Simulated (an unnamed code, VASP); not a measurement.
# SnS2: VASP beside the unnamed code, part 2 of 2

Wanted: the spread between two codes on one cell, functional and k mesh.

VASP 6.6.1 and the unnamed code.

So far: Starting point; the unnamed code: zone-centre phonons, LDA; VASP: zone-centre phonons, LDA.

### 3. VASP: zone-centre phonons, LDA (continued)

Level of this step: LDA; plane waves and PAW (Sn_d, S) (VASP).

Numbers of over 12 decimals in the logs are rounded to 6 here.

Parts of OUTCAR (step 3):

```text
ion  position               nearest neighbor table
   1  0.000  0.000  0.000-   2 2.56   3 2.56   3 2.56   2 2.56   2 2.56   3 2.56
   2  0.667  0.333  0.742-   1 2.56   1 2.56   1 2.56
   3  0.333  0.667  0.258-   1 2.56   1 2.56   1 2.56

  LATTYP: Found a hexagonal cell.
 ALAT       =     3.6315740732
 C/A-ratio  =     1.5685813656

 Subroutine GETGRP returns: Found 12 space group operations
 (whereof 12 operations were pure point group operations)

The static configuration has the point symmetry D_3d.

 Found     72 irreducible k-points:

   k-points           NKPTS =     72   k-points in BZ     NKDIM =     72   number of bands    NBANDS=     19

   dimension x,y,z NGX =    28 NGY =   28 NGZ =   40
   dimension x,y,z NGXF=    56 NGYF=   56 NGZF=   80

   ENCUT  =  450.0 eV  33.07 Ry    5.75 a.u.   6.28  6.28  9.85*2*pi/ulx,y,z

   NELECT =      26.0000    total number of electrons

 k-points in reciprocal lattice and weights: Automatic mesh
   0.00000000  0.00000000  0.00000000       0.002
   0.10000000  0.00000000  0.00000000       0.010
   0.20000000  0.00000000  0.00000000       0.010
   0.30000000  0.00000000  0.00000000       0.010
   0.40000000  0.00000000  0.00000000       0.010
   0.50000000  0.00000000  0.00000000       0.005
   0.10000000  0.10000000  0.00000000       0.010
   0.20000000  0.10000000  0.00000000       0.020
   0.30000000  0.10000000  0.00000000       0.020
[...]
0.40000000  0.20000000  0.50000000       0.010
   0.30000000  0.30000000  0.50000000       0.010

 average (electrostatic) potential at core
       1-101.1221       2 -85.8825       3 -85.9245

 E-fermi :   5.4174

 k-point     1 :       0.0000    0.0000    0.0000
  band No.  band energies     occupation
    ...
      9       4.4077      2.00000
     10       4.4077      2.00000
     11       4.6576      2.00000
     12       4.6576      2.00000
     13       5.2206      2.00000
     14       6.8321      0.00000
     15       8.5223      0.00000
     16      10.4093      0.00000
     17      10.4093      0.00000
     18      14.0819      0.00000
    ...

 k-point     2 :       0.1000    0.0000    0.0000
  band No.  band energies     occupation
    ...
      9       3.3840      2.00000
     10       3.9810      2.00000
     11       4.2292      2.00000
     12       4.8767      2.00000
     13       5.2254      2.00000
     14       7.4977      0.00000
     15       9.0777      0.00000
     16      10.1191      0.00000
     17      10.6032      0.00000
     18      13.6294      0.00000
    ...

 k-point     3 :       0.2000    0.0000    0.0000
  band No.  band energies     occupation
    ...
      9       1.9638      2.00000
     10       3.2424      2.00000
     11       3.3897      2.00000
     12       4.9623      2.00000
     13       5.0878      2.00000
     14       7.8501      0.00000
     15       9.4529      0.00000
     16      10.7477      0.00000
     17      10.9496      0.00000
     18      12.4442      0.00000
    ...

  Total       -0.0923627     -0.0923627     -0.2245165      0.0000000      0.0000000     -0.0000000
  in kB       -2.2744932     -2.2744932     -5.5288705      0.0000000      0.0000000     -0.0000000
  external PRESSURE =      -3.3592857 kB  Pullay stress =       0.0000000 kB

  energy-cutoff  :      450.00
  volume of cell :       65.06
      direct lattice vectors                 reciprocal lattice vectors
     3.631574073  0.000000000  0.000000000     0.275362688  0.158980722  0.000000000
    -1.815787037  3.145035403  0.000000000     0.000000000  0.317961445  0.000000000
     0.000000000  0.000000000  5.696419419     0.000000000  0.000000000  0.175548871

 POSITION                                       TOTAL-FORCE (eV/Angst)
 -----------------------------------------------------------------------------------
      0.00000      0.00000      0.00000        -0.000000      0.000000     -0.129438
      1.81579      1.04835      4.21440        -0.000000      0.000000      0.147895
     -0.00000      2.09669      1.46702         0.000000      0.000000     -0.018456
 -----------------------------------------------------------------------------------
    total drift:                                0.000000      0.000000      0.000030

  FREE ENERGIE OF THE ION-ELECTRON SYSTEM (eV)
  ---------------------------------------------------
  free  energy   TOTEN  =       -15.0715606278 eV

  energy  without entropy=      -15.0715606278  energy(sigma->0) =      -15.07156063

 Eigenvectors and eigenvalues of the dynamical matrix
 ----------------------------------------------------

   1 f  =   10.108124 THz    63.511218 2PiTHz  337.170731 cm-1    41.803824 meV
             X         Y         Z           dx          dy          dz
      0.000000  0.000000  0.000000     0.000000    0.000000    0.592469
      1.815787  1.048345  4.229402     0.000000    0.000000   -0.569641
     -0.000000  2.096690  1.467018     0.000000   -0.000000   -0.569641

   2 f  =    9.242019 THz    58.069315 2PiTHz  308.280555 cm-1    38.221900 meV
             X         Y         Z           dx          dy          dz
      0.000000  0.000000  0.000000     0.000000    0.000000    0.000000
      1.815787  1.048345  4.229402     0.000000   -0.000000   -0.707107
     -0.000000  2.096690  1.467018     0.000000   -0.000000    0.707107

   3 f  =    6.366983 THz    40.004933 2PiTHz  212.379689 cm-1    26.331714 meV
             X         Y         Z           dx          dy          dz
      0.000000  0.000000  0.000000     0.000000   -0.000000   -0.000000
      1.815787  1.048345  4.229402    -0.707107   -0.000018    0.000000
     -0.000000  2.096690  1.467018     0.707107    0.000018    0.000000

   4 f  =    6.366983 THz    40.004933 2PiTHz  212.379689 cm-1    26.331714 meV
             X         Y         Z           dx          dy          dz
      0.000000  0.000000  0.000000     0.000000   -0.000000    0.000000
      1.815787  1.048345  4.229402    -0.000018    0.707107    0.000000
     -0.000000  2.096690  1.467018     0.000018   -0.707107    0.000000

   5 f  =    6.175000 THz    38.798671 2PiTHz  205.975836 cm-1    25.537737 meV
             X         Y         Z           dx          dy          dz
      0.000000  0.000000  0.000000     0.592457    0.000014    0.000000
      1.815787  1.048345  4.229402    -0.569647   -0.000013    0.000000
     -0.000000  2.096690  1.467018    -0.569647   -0.000013    0.000000

   6 f  =    6.175000 THz    38.798671 2PiTHz  205.975836 cm-1    25.537737 meV
             X         Y         Z           dx          dy          dz
      0.000000  0.000000  0.000000     0.000014   -0.592457   -0.000000
      1.815787  1.048345  4.229402    -0.000013    0.569647   -0.000000
     -0.000000  2.096690  1.467018    -0.000013    0.569647    0.000000

   7 f/i=    0.001645 THz     0.010338 2PiTHz    0.054882 cm-1     0.006804 meV
             X         Y         Z           dx          dy          dz
      0.000000  0.000000  0.000000    -0.796155    0.123014    0.000000
      1.815787  1.048345  4.229402    -0.414018    0.063970   -0.000000
     -0.000000  2.096690  1.467018    -0.414018    0.063970    0.000000

   8 f/i=    0.001645 THz     0.010338 2PiTHz    0.054882 cm-1     0.006804 meV
             X         Y         Z           dx          dy          dz
      0.000000  0.000000  0.000000    -0.123014   -0.796155   -0.000000
      1.815787  1.048345  4.229402    -0.063970   -0.414018    0.000000
     -0.000000  2.096690  1.467018    -0.063970   -0.414018    0.000000

   9 f/i=    0.002840 THz     0.017844 2PiTHz    0.094731 cm-1     0.011745 meV
             X         Y         Z           dx          dy          dz
      0.000000  0.000000  0.000000     0.000000    0.000000   -0.805594
      1.815787  1.048345  4.229402     0.000000   -0.000000   -0.418939
     -0.000000  2.096690  1.467018     0.000000   -0.000000   -0.418939

 ELASTIC MODULI CONTR FROM IONIC RELAXATION (kBar)
 Direction    XX          YY          ZZ          XY          YZ          ZX
 --------------------------------------------------------------------------------
 XX        -194.8980   -182.9307   -435.3805      0.0000     45.9062     -0.0000
 YY        -182.9307   -194.8980   -435.3805      0.0000    -45.9062     -0.0000
 ZZ        -435.3805   -435.3805  -1003.3973      0.0000     -0.0000     -0.0000
 XY           0.0000      0.0000      0.0000     -5.9837     -0.0000     45.9062
 YZ          45.9062    -45.9062     -0.0000     -0.0000   -352.1879      0.0000
 ZX          -0.0000     -0.0000     -0.0000     45.9062      0.0000   -352.1880
 --------------------------------------------------------------------------------

 total charge
# of ion       s       p       d       tot
------------------------------------------
    1        1.042   1.083  10.149  12.274
    2        1.367   2.319   0.000   3.687
    3        1.367   2.319   0.000   3.687
--------------------------------------------------
tot          3.776   5.722  10.149  19.648

[... 3 further parts left out ...]
```

CONTCAR:

```
SnS2
   1.00000000000000
     3.6315740731999999    0.0000000000000000    0.0000000000000000
    -1.8157870366000000    3.1450354031000001    0.0000000000000000
     0.0000000000000000    0.0000000000000000    5.6964194190999997
  Sn              S
     1     2
Direct
     0.0000000000000000    0.0000000000000000    0.0000000000000000
     0.6666666667000031    0.3333333332999971    0.7398334386291170
     0.3333333332999970    0.6666666667000030    0.2575333282999992
```

### 4. Comparison

Known differences besides the PAW data sets themselves: the two LDA forms differ slightly; the cutoff is 420 eV in the unnamed code and 450 eV in VASP; the unnamed code makes its cores anew for this functional, VASP keeps those of its LDA data sets; VASP uses finite displacements, the unnamed code perturbation theory. Total energies have different zeros and are not compared.

Compared:

```tsv
quantity	unnamed code	VASP	difference
mode 4 to 5 (cm⁻¹)	206.4	206.0	+0.22 %
mode 6 to 7 (cm⁻¹)	212.8	212.4	+0.22 %
mode 8 (cm⁻¹)	307.7	308.3	-0.18 %
mode 9 (cm⁻¹)	336.5	337.2	-0.20 %
```

### 5. Summary of results

* difference in mode 6 to 7 (zone-centre phonons, LDA): 0.22 %

What this shows: The difference in mode 6 to 7 is 0.22 % (zone-centre phonons, LDA), within the 3 % picked in this series as the mark of a large difference. 1 further run on this material is not shown. Differences of this kind measure data sets and numerical settings, not the functional's error against experiment.

Wall times of the underlying runs (LDA, SnS2, 3 atoms, k-mesh 10×10×6), on shared hosts:

| program | run | cutoff | hardware | wall time |
| --- | --- | --- | --- | --- |
| VASP | finite displacements | 450 eV | 4 MPI ranks of AMD EPYC 7R43 (Zen 3) | not given |
| unnamed code | DFPT phonons | 420 eV | 4 threads of Arm Neoverse V1 | 23 s |

[Lines on the potential files, build, host, timing and source positions are cut from VASP's logs without a mark.]

[Logs are printed without paths, hosts, clocks, repeated set-up lines and the standing remarks that a program may print on its own settings, such as how far it seeks lower states.]

[Hosts, paths, dates, database ids (printed as entryN), source tags and the programs' standing remarks are cut or masked in the printed files.]
